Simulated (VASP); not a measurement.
# Si15TeC15 (a cell with a defect) in VASP: further runs

The runs below take Si15TeC15 (a cell with a defect) through single point, with PBE, LDA.

All numbers are computed with VASP 6.6.1; they aren't measurements. Logs are shortened: lines on timing, memory, paths and dates and some standing lists are left out, and cuts for length are marked.

**1. The cell of the first run**

The cell holds a defect, 31 atoms: a = 6.188 Å, b = 6.188 Å, c = 10.129 Å, α = 90.00°, β = 90.00°, γ = 120.00°.

**2. Single point, PBE**

INCAR reads:

```
SYSTEM = Si15TeC15
PREC     = Accurate       ! precision mode
ENCUT    = 520            ! plane-wave cutoff, eV
EDIFF    = 1E-6           ! SCF threshold, eV
ISMEAR   = 0              ! smearing method
SIGMA    = 0.01           ! smearing width, eV
LREAL    = Auto         
LASPH    = .True.         ! aspherical terms in the spheres
NELM     = 120            ! most SCF steps
ALGO     = Normal         ! electronic algorithm
ISIF     = 2              ! what is computed and relaxed
LWAVE    = .False.        ! write WAVECAR
LCHARG   = .False.        ! write CHGCAR
GGA      = PE             ! functional
NBANDS   = 84             ! bands
NELECT   = 124.0        
GGA_COMPAT= .False.
```

KPOINTS reads:

```
Automatic mesh
0
Gamma
  1 1 1
  0.25 0.25 0.25
```

POSCAR reads:

```
Si15TeC15
1.0
    6.1879230256      0.0000000581      0.0000000000
   -3.0939615631      5.3588985078      0.0000000000
    0.0000000000      0.0000000000     10.1287833594
Si C Te
15 15 1
Direct
    0.3336338836      0.1618920426      0.9400566229
    0.0021012007     -0.0016835644      0.7217442650
   -0.0173006114     -0.0219404274      0.1841901219
    0.3295925545      0.6575166623      0.9393328586
    0.1953652998      0.7871063257      0.4259301962
    0.0010333608      0.4962637204      0.6936821553
   -0.0164353027      0.4820348583      0.1876550302
    0.8263427759      0.1562407735      0.9415063847
    0.6595070037      0.3357214268      0.4368431564
    0.4947367613     -0.0081727673      0.6894156584
    0.4924664263     -0.0087177148      0.1849177395
    0.8272759596      0.6534970094      0.9423772177
    0.6572292830      0.8301026194      0.4315023430
    0.5052374353      0.5061625533      0.6881424449
    0.4895087239      0.4880798202      0.1881734762
    0.3414932121      0.1700334782      0.7500772197
    0.1488128265      0.3099541968      0.2454498700
   -0.0049062511     -0.0104767065     -0.0013004554
    0.3330049985      0.6611951405      0.7520017765
    0.1566174806      0.8188866593      0.2493674324
   -0.0158377917      0.4853364681      0.5079761475
   -0.0049210246      0.4884521109      0.0017694614
    0.8281011673      0.1599995957      0.7506795245
    0.6543419599      0.3223721751      0.2515798575
    0.4900467104      0.0047739299      0.5042392692
    0.4926862823     -0.0086516110     -0.0001887207
    0.8350533331      0.6596616105      0.7521335394
    0.6500766400      0.8200311754      0.2455790347
    0.5271643104      0.5272350050      0.5037361729
    0.4935162247      0.4912414069      0.0021051137
    0.1247913093      0.2432803585      0.4577936390
```

Potentials or basis: VASP PAW PBE potentials, release 64 (Si, C, Te).

Started as:

```bash
cat potpaw_PBE.64/Si/POTCAR potpaw_PBE.64/C/POTCAR potpaw_PBE.64/Te/POTCAR > POTCAR
mpirun -np 1 vasp_std > vasp.out
```

OUTCAR:

```text
SYSTEM = Si15TeC15
   PREC = Accurate
   ENCUT = 520
   EDIFF = 1E-6
   ISMEAR = 0
   LREAL = Auto
   LASPH = .True.
   NELM = 120
   ISIF = 2
   GGA = PE
   NELECT = 124.0

 ion  position               nearest neighbor table
   1  0.334  0.162  0.940-  26 1.87  30 1.87  18 1.91  16 1.92   2 2.84  11 3.04  12 3.05  15 3.06
                             8 3.07   4 3.08  10 3.10   3 3.11   4 3.11   8 3.12  12 3.14  14 3.15
   2  0.002  0.998  0.722-  23 1.82  27 1.84  16 1.84   1 2.84   8 2.86  12 2.90  31 2.98  14 3.08
                            10 3.09   6 3.10   6 3.12  10 3.14  14 3.15
   3  0.983  0.978  0.184-  18 1.88  17 1.88  28 1.89  20 1.90  12 3.00  15 3.04   8 3.04  13 3.05
                             7 3.07  11 3.08   1 3.11  11 3.11  31 3.12   7 3.12  15 3.15
   4  0.330  0.658  0.939-  30 1.88  26 1.89  19 1.90  22 1.90   6 3.05  11 3.06  15 3.08   1 3.08
                             8 3.08  14 3.09  12 3.09  12 3.10  10 3.10   8 3.11   1 3.11   7 3.12
   5  0.195  0.787  0.426-  25 1.82  20 1.83  21 1.86  13 2.74  11 2.93   7 2.94  31 3.08   9 3.09
                            10 3.13   6 3.14  31 3.19
   6  0.001  0.496  0.694-  27 1.86  19 1.87  21 1.88  23 1.89   4 3.05  10 3.06  12 3.08  14 3.09
                             2 3.10  14 3.10   8 3.10   2 3.12  10 3.13   5 3.14  31 3.15
   7  0.984  0.482  0.188-  24 1.88  22 1.88  17 1.90  20 1.91   5 2.94  11 3.04  12 3.04   8 3.04
                             9 3.07   3 3.07  15 3.08  15 3.11   3 3.12   4 3.12
   8  0.826  0.156  0.942-  22 1.88  26 1.88  18 1.89  23 1.93   2 2.86   3 3.04   7 3.04  11 3.05
                             1 3.07  12 3.07   4 3.08   6 3.10   4 3.11  10 3.11  12 3.11   1 3.12
   9  0.660  0.336  0.437-  29 1.87  24 1.88  21 1.88  25 1.90  15 3.05   7 3.07  13 3.07  31 3.07
                            14 3.08   5 3.09  13 3.12  31 3.21
  10  0.495  0.992  0.689-  25 1.88  16 1.88  19 1.88  23 1.89  14 3.04   6 3.06   2 3.09   1 3.10
                             4 3.10   8 3.11   6 3.13   5 3.13   2 3.14  13 3.14
  11  0.492  0.991  0.185-  28 1.87  26 1.87  24 1.90  20 1.91   5 2.93   7 3.04   1 3.04   8 3.05
                            13 3.05   4 3.06   3 3.08  15 3.08  15 3.10   3 3.11
  12  0.827  0.653  0.942-  22 1.88  30 1.89  18 1.89  27 1.93   2 2.90   3 3.00   7 3.04   1 3.05
                             8 3.07  15 3.08   6 3.08   4 3.09   4 3.10  14 3.10   8 3.11   1 3.14
  13  0.657  0.830  0.432-  29 1.79  28 1.88  25 1.97   5 2.74  31 2.75  11 3.05   3 3.05   9 3.07
                            15 3.07   9 3.12  14 3.13  10 3.14
  14  0.505  0.506  0.688-  19 1.87  29 1.87  27 1.88  16 1.91  10 3.04   2 3.08   9 3.08   4 3.09
                             6 3.09   6 3.10  12 3.10  13 3.13  31 3.13   2 3.15   1 3.15
  15  0.490  0.488  0.188-  28 1.87  24 1.88  30 1.88  17 1.92   3 3.04   9 3.05   1 3.06  13 3.07
                             7 3.08   4 3.08  12 3.08  11 3.08  11 3.10   7 3.11   3 3.15  31 3.38
  16  0.341  0.170  0.750-   2 1.84  10 1.88  14 1.91   1 1.92
  17  0.149  0.310  0.245-   3 1.88   7 1.90  15 1.92  31 2.18
  18  0.995  0.990  0.999-   3 1.88   8 1.89  12 1.89   1 1.91
  19  0.333  0.661  0.752-  14 1.87   6 1.87  10 1.88   4 1.90
  20  0.157  0.819  0.249-   5 1.83   3 1.90   7 1.91  11 1.91
  21  0.984  0.485  0.508-   5 1.86   6 1.88   9 1.88  31 2.14
  22  0.995  0.488  0.002-   8 1.88  12 1.88   7 1.88   4 1.90
  23  0.828  0.160  0.751-   2 1.82  10 1.89   6 1.89   8 1.93
  24  0.654  0.322  0.252-   9 1.88   7 1.88  15 1.88  11 1.90
  25  0.490  0.005  0.504-   5 1.82  10 1.88   9 1.90  13 1.97
  26  0.493  0.991  1.000-   1 1.87  11 1.87   8 1.88   4 1.89
  27  0.835  0.660  0.752-   2 1.84   6 1.86  14 1.88  12 1.93
  28  0.650  0.820  0.246-  11 1.87  15 1.87  13 1.88   3 1.89
  29  0.527  0.527  0.504-  13 1.79   9 1.87  14 1.87  31 2.26
  30  0.494  0.491  0.002-   1 1.87   4 1.88  15 1.88  12 1.89
  31  0.125  0.243  0.458-  21 2.14  17 2.18  29 2.26  13 2.75   2 2.98   9 3.07   5 3.08   3 3.12
                            14 3.13   6 3.15   5 3.19   9 3.21  15 3.38

  LATTYP: Found a hexagonal cell.
 ALAT       =     6.1879230256
 C/A-ratio  =     1.6368631797

  Lattice vectors:

 A1 = (   6.1879230256,   0.0000000581,   0.0000000000)
 A2 = (  -3.0939615631,   5.3588985078,   0.0000000000)
 A3 = (   0.0000000000,   0.0000000000,  10.1287833594)

Analysis of symmetry for initial positions (statically):
=====================================================================
 Subroutine PRICEL returns:
 Original cell was already a primitive cell.

 Routine SETGRP: Setting up the symmetry group for a
 hexagonal supercell.

 Subroutine GETGRP returns: Found  1 space group operations
 (whereof  1 operations were pure point group operations)
 out of a pool of 24 trial point group operations.

The static configuration has the point symmetry C_1 .

Analysis of symmetry for dynamics (positions and initial velocities):
=====================================================================
 Subroutine PRICEL returns:
 Original cell was already a primitive cell.

 Routine SETGRP: Setting up the symmetry group for a
 hexagonal supercell.

 Subroutine GETGRP returns: Found  1 space group operations
 (whereof  1 operations were pure point group operations)
[... 96 lines left out ...]

 Generating k-lattice:

  Cartesian coordinates                     Fractional coordinates (reciprocal lattice)
     0.161605112  0.093302757  0.000000000     1.000000000  0.000000000  0.000000000
    -0.000000002  0.186605511  0.000000000     0.000000000  1.000000000  0.000000000
     0.000000000  0.000000000  0.098728541     0.000000000  0.000000000  1.000000000

  Length of vectors
     0.186605511  0.186605511  0.098728541

  Shift w.r.t. Gamma in fractional coordinates (k-lattice)
     0.250000000  0.250000000  0.250000000

 Subroutine IBZKPT returns following result:
 ===========================================

 Found      6 irreducible k-points:

 Following reciprocal coordinates:
            Coordinates               Weight
  0.250000  0.250000  0.250000      2.000000
 -0.250000  0.500000  0.250000      2.000000
  0.500000  0.250000  0.250000      2.000000
 -0.250000 -0.250000  0.250000      2.000000
  0.250000  0.500000  0.250000      2.000000
  0.500000 -0.250000  0.250000      2.000000
   k-points           NKPTS =      6   k-points in BZ     NKDIM =      6   number of bands    NBANDS=     84
   number of dos      NEDOS =    301   number of ions     NIONS =     31
   total plane-waves  NPLWV = 184320
   dimension x,y,z NGX =    48 NGY =   48 NGZ =   80
   dimension x,y,z NGXF=    96 NGYF=   96 NGZF=  160
   ions per type =              15  15   1
   NGX,Y,Z   is equivalent  to a cutoff of  12.90, 12.90, 13.13 a.u.
   NGXF,Y,Z  is equivalent  to a cutoff of  25.79, 25.79, 26.26 a.u.
 SYSTEM =  Si15TeC15
   PREC   = accura    normal or accurate (medium, high low for compatibility)
   ISTART =      0    job   : 0-new  1-cont  2-samecut
   ICHARG =      2    charge: 1-file 2-atom 10-const
   ISPIN  =      1    spin polarized calculation?
   LNONCOLLINEAR =      F non collinear calculations
   LSORBIT =      F    spin-orbit coupling
   LASPH  =      T    aspherical Exc in radial PAW
   ENCUT  =  520.0 eV  38.22 Ry    6.18 a.u.  11.51 11.51 18.83*2*pi/ulx,y,z
   NELM   =    120;   NELMIN=  2; NELMDL= -5     # of ELM steps
   EDIFF  = 0.1E-05   stopping-criterion for ELM
   LREAL  =      T    real-space projection
   EDIFFG = 0.1E-04   stopping-criterion for IOM
   NSW    =      0    number of steps for IOM
   IBRION =     -1    ionic relax: 0-MD 1-quasi-New 2-CG
   NFREE  =      0    steps in history (QN), initial steepest desc. (CG)
   ISIF   =      2    stress and relaxation
   ISYM   =      2    0-nonsym 1-usesym 2-fastsym
   POTIM  = 0.5000    time-step for ionic-motion
   TEBEG  =    0.0;   TEEND  =   0.0 temperature during run
   PSTRESS=    0.0 pullay stress
   NELECT =     124.0000    total number of electrons
   NUPDOWN=      -1.0000    fix difference up-down
   EMIN   =  10.00;   EMAX   =-10.00  energy-range for DOS
   EFERMI =   0.00;   METHOD = LEGACY
   ISMEAR =     0;   SIGMA  =   0.01  broadening in eV -4-tet -1-fermi 0-gaus
   EFERMI_NEDOS =   21; number of points for ismear=-14 and -15
   IALGO  =     38    algorithm
   IMIX   =      4    mixing-type and parameters
     AMIX     =   0.40;   BMIX     =  1.00
     AMIX_MAG =   1.60;   BMIX_MAG =  1.00
  volume/ion in A,a.u.               =      10.83        73.12
  Fermi-wavevector in a.u.,A,eV,Ry     =   1.174418  2.219329 18.765950  1.379258
  Thomas-Fermi vector in A             =   2.310816
   LORBIT       =      0    0 simple, 1 ext, 2 COOP (PROOUT), +10 PAW based schemes
   GGA     = PE    functional components
   LHFCALC =     F    Hartree Fock is set to
   AEXX    =    0.0000 exact exchange contribution
   IVDW    =     0    specifies the selected vdW correction
   LEPSILON=     F    determine dielectric tensor
   LRPA    =     F    only Hartree local field effects (RPA)
 non-spin polarized calculation
 Gauss-broadening in eV      SIGMA  =   0.01
  energy-cutoff  :      520.00
  volume of cell :      335.88
 maximum number of plane-waves:      9024
 NGX is ok and might be reduce to    48
   NGX = 23   NGY = 23   NGZ = 37

 number of electron     124.0000000 magnetization

 Free energy of the ion-electron system (eV)
  ---------------------------------------------------
  ext. energy  EPLUGINS =         0.00000000
  ---------------------------------------------------
  free energy    TOTEN  =      -246.47525811 eV

  energy without entropy =     -246.47525811  energy(sigma->0) =     -246.47525811

 E-fermi :   8.9601     XC(G=0): -11.2410

 val. band max:        8.8951286074   @ k =   0.2500   0.5000   0.2500
 cond. band min:       9.4221823126   @ k =   0.2500   0.5000   0.2500
 fundamental gap:      0.5270537052
 Fermi energy:         8.9600824673

 k-point     1 :       0.2500    0.2500    0.2500
  band No.  band energies     occupation
      1      -6.5747      2.00000
      2      -5.9935      2.00000
      3      -5.5069      2.00000
      4      -5.3044      2.00000
      5      -4.9075      2.00000
      6      -4.7919      2.00000
[... 451 lines left out ...]
     73      13.3922      0.00000
     74      13.5794      0.00000
 [bands above 74 left out]

------------------------ aborting loop because EDIFF is reached ----------------------------------------

  FORCE on cell =-STRESS in cart. coord.  units (eV):
  Direction    XX          YY          ZZ          XY          YZ          ZX
  --------------------------------------------------------------------------------------
  -------------------------------------------------------------------------------------
  Total      -16.0983733    -18.6623922    -10.0783612      0.5630287      5.0417179      1.6575243
  in kB      -76.7918017    -89.0225796    -48.0753861      2.6857363     24.0497963      7.9066545
  external PRESSURE =     -71.2965891 kB  Pullay stress =       0.0000000 kB

 VOLUME and BASIS-vectors are now :
 -----------------------------------------------------------------------------
  energy-cutoff  :      520.00
  volume of cell :      335.88
      direct lattice vectors                 reciprocal lattice vectors
     6.187923026  0.000000058  0.000000000     0.161605112  0.093302757  0.000000000
    -3.093961563  5.358898508  0.000000000    -0.000000002  0.186605511  0.000000000
     0.000000000  0.000000000 10.128783359     0.000000000  0.000000000  0.098728541

 POSITION                                       TOTAL-FORCE (eV/Angst)
 -----------------------------------------------------------------------------------
      1.56361      0.86756      9.52163        -0.181419     -0.018879      0.103386
     -3.07575      5.34988      7.31039         0.331046     -0.166603      0.032012
      3.05479      5.24132      1.86562         0.124781      0.054889     -0.024660
      0.00516      3.52357      9.51430        -0.164649      0.069814     -0.016157
     -1.22637      4.21802      4.31415        -0.572385      0.190010      0.449769
     -1.52903      2.65943      7.02616         0.059996     -0.025890     -0.121597
[... 23 lines left out ...]
      1.53396      2.63251      0.02132         0.065713     -0.047127     -0.020287
      0.01950      1.30371      4.63689         0.447992     -0.339445     -0.326412
 -----------------------------------------------------------------------------------
    total drift:                               -0.027118      0.019801     -0.008639

  FREE ENERGIE OF THE ION-ELECTRON SYSTEM (eV)
  ---------------------------------------------------
  free  energy   TOTEN  =      -246.4752581122 eV

  energy  without entropy=     -246.4752581122  energy(sigma->0) =     -246.47525811
```

Wall time 6.6 min (1 thread of Intel Xeon (Emerald Rapids), shared host); peak memory 0.48 GiB.

Results:

```
Free energy   : -246.4753 eV
Largest force : 1.235 eV/Å
```

Forces on the atoms (eV/Å):
```
Si  -0.181 -0.019  0.103
Si   0.331 -0.167  0.032
Si   0.125  0.055 -0.025
Si  -0.165  0.070 -0.016
Si  -0.572  0.190  0.450
Si   0.060 -0.026 -0.122
Si   0.007  0.224  0.007
Si  -0.125  0.056 -0.009
Si   0.185 -0.381  0.099
Si   0.026 -0.061 -0.129
Si  -0.270  0.078 -0.005
Si  -0.049  0.069 -0.098
Si  -0.858  0.801 -0.268
Si   0.175 -0.026  0.141
Si  -0.059 -0.169 -0.008
C   -0.212 -0.005 -0.078
C    0.245 -0.012  0.173
C    0.126 -0.028  0.026
C   -0.148  0.094  0.006
C    0.103 -0.254 -0.328
C    0.024  0.620 -0.238
C    0.065 -0.004 -0.026
C   -0.168  0.261 -0.040
C    0.080 -0.061 -0.022
C    0.570  0.177 -0.087
C    0.186 -0.050  0.022
C   -0.288  0.137  0.087
C    0.243 -0.064  0.176
C    0.029 -1.117  0.524
C    0.066 -0.047 -0.020
Te   0.448 -0.339 -0.326
```

Caveat: the k points lie up to 0.59 Å⁻¹ apart; the cell carries a net charge on a neutralising background, which shifts energy and pressure; the cell is charged against a uniform background, so pressure and absolute levels hang on convention; spin-orbit coupling is left out, which moves the levels of the heavy elements.

**3. Single point, PBE**

INCAR reads:

```
ALGO = Normal
EDIFF = 1E-6
ENCUT = 520
GGA = PE
GGA_COMPAT = False
ISIF = 2
ISMEAR = -1
LASPH = True
LCHARG = True
LELF = True
LREAL = Auto
LVHAR = True
LWAVE = False
NBANDS = 84
NELECT = 124.0
NELM = 120
PREC = Accurate
SIGMA = 0.01
```

KPOINTS reads:

```
k-points
0
Gamma
  1 1 1
```

POSCAR is that of step 2.

Potentials or basis: VASP PAW PBE potentials, release 64 (Si, C, Te).

Started as:

```bash
cat potpaw_PBE.64/Si/POTCAR potpaw_PBE.64/C/POTCAR potpaw_PBE.64/Te/POTCAR > POTCAR
mpirun -np 1 vasp_gam > vasp.out
```

It took 45 s on 1 thread of Intel Xeon 8481C, shared host; peak memory 0.41 GiB.

The run converged. Its results:

| Item | Value |
| --- | --- |
| Free energy | -222.9909 eV |
| Largest force | 3.226 eV/Å |

Forces in eV/Å, atoms in the order of the input:
```
Si  -0.073 -0.056  0.344
Si   0.406  0.591 -0.092
Si  -0.096  0.309  0.190
Si  -0.098  0.009  0.394
Si  -0.456  0.416 -0.074
Si   0.389 -0.157  0.744
Si   0.002 -0.037  0.341
Si  -0.179  0.064  0.276
Si   0.663  0.520 -0.115
Si  -0.184 -0.068  1.126
Si  -0.164  0.113  0.398
Si  -0.065  0.109  0.191
Si  -0.984  1.887 -1.694
Si   0.034 -0.242  1.044
Si  -0.006 -0.277 -0.043
C   -0.417 -0.637 -0.093
C    0.631  0.158 -0.526
C    0.079 -0.085 -0.267
C   -0.313  0.071 -0.721
C    0.595 -0.512 -0.102
C   -0.328 -0.534 -0.366
C   -0.074 -0.142 -0.287
C    0.076 -0.119  0.049
C   -0.056  0.273 -0.264
C    0.053 -1.281 -0.404
C    0.172  0.145 -0.041
C   -0.047  0.775 -0.064
C    0.223 -0.428  0.093
C    3.097 -0.216  0.512
C    0.279 -0.019 -0.690
Te  -3.160 -0.631  0.143
```

Levels at points of the mesh, in eV from the Fermi level:
```tsv
k point	band 58	band 59	band 60	band 61	band 62	band 63	band 64	band 65	band 66	band 67
(0.00, 0.00, 0.00)	-2.15	-2.08	-1.55	-1.50	-0.12	0.12	0.19	0.55	0.68	0.82
```

Caveat: the k points lie up to 1.17 Å⁻¹ apart, too coarse for converged energies, forces and pressures; the cell carries a net charge on a neutralising background, which shifts energy and pressure; the cell is charged against a uniform background, so pressure and absolute levels hang on convention; spin-orbit coupling is left out, which moves the levels of the heavy elements.

**4. Single point, LDA**

INCAR reads:

```
  PREC = Accurate
  ENCUT = 520
  EDIFF = 1E-6
  ISMEAR = -1
  SIGMA = 0.01
  LREAL = Auto
  LASPH = T
  NELM = 120
  ALGO = Normal
  ISIF = 2
  LWAVE = F
  LCHARG = F
  NELECT = 124.0
  NBANDS = 84
  GGA_COMPAT = F
```

KPOINTS reads:

```
Automatic mesh
0
Gamma
  1 1 1
  0.25 0.25 0.25
```

POSCAR is that of step 3.

Potentials or basis: VASP PAW LDA potentials, release 64 (Si, C, Te).

Started as:

```bash
cat potpaw_LDA.64/Si/POTCAR potpaw_LDA.64/C/POTCAR potpaw_LDA.64/Te/POTCAR > POTCAR
mpirun -np 1 vasp_std > vasp.out
```

It took 5.1 min on 1 thread of Intel Xeon (Emerald Rapids), shared host; peak memory 0.4 GiB.

Results (log left out):

* Free energy: -270.9493 eV
* Largest force: 1.224 eV/Å

Forces in eV/Å, atoms in the order of the input:
```
Si  -0.172 -0.016  0.118
Si   0.319 -0.166  0.118
Si   0.128  0.076 -0.051
Si  -0.160  0.069 -0.011
Si  -0.519  0.168  0.430
Si   0.039 -0.031 -0.137
Si   0.015  0.222 -0.008
Si  -0.124  0.059  0.002
Si   0.183 -0.378  0.126
Si   0.023 -0.038 -0.140
Si  -0.266  0.070 -0.020
Si  -0.044  0.070 -0.088
Si  -0.941  0.697 -0.286
Si   0.183 -0.024  0.135
Si  -0.060 -0.165 -0.021
C   -0.250 -0.031 -0.067
C    0.235 -0.037  0.206
C    0.114 -0.034  0.034
C   -0.147  0.090 -0.001
C    0.134 -0.269 -0.294
C    0.094  0.581 -0.265
C    0.049 -0.012 -0.020
C   -0.122  0.246 -0.023
C    0.085 -0.050 -0.023
C    0.582  0.130 -0.127
C    0.188 -0.040  0.031
C   -0.286  0.159  0.112
C    0.246 -0.050  0.196
C    0.019 -1.114  0.508
C    0.069 -0.051 -0.017
Te   0.388 -0.128 -0.419
```

Levels at points of the mesh, in eV from the Fermi level:
| k point | band 60 | band 61 | band 62 | band 63 | band 64 | band 65 |
| --- | --- | --- | --- | --- | --- | --- |
| (0.25, 0.25, 0.25) | -2.14 | -1.80 | -0.93 | 0.68 | 0.81 | 2.51 |

Caveat: the k points lie up to 0.59 Å⁻¹ apart; the cell carries a net charge on a neutralising background, which shifts energy and pressure; the cell is charged against a uniform background, so pressure and absolute levels hang on convention; spin-orbit coupling is left out, which moves the levels of the heavy elements.
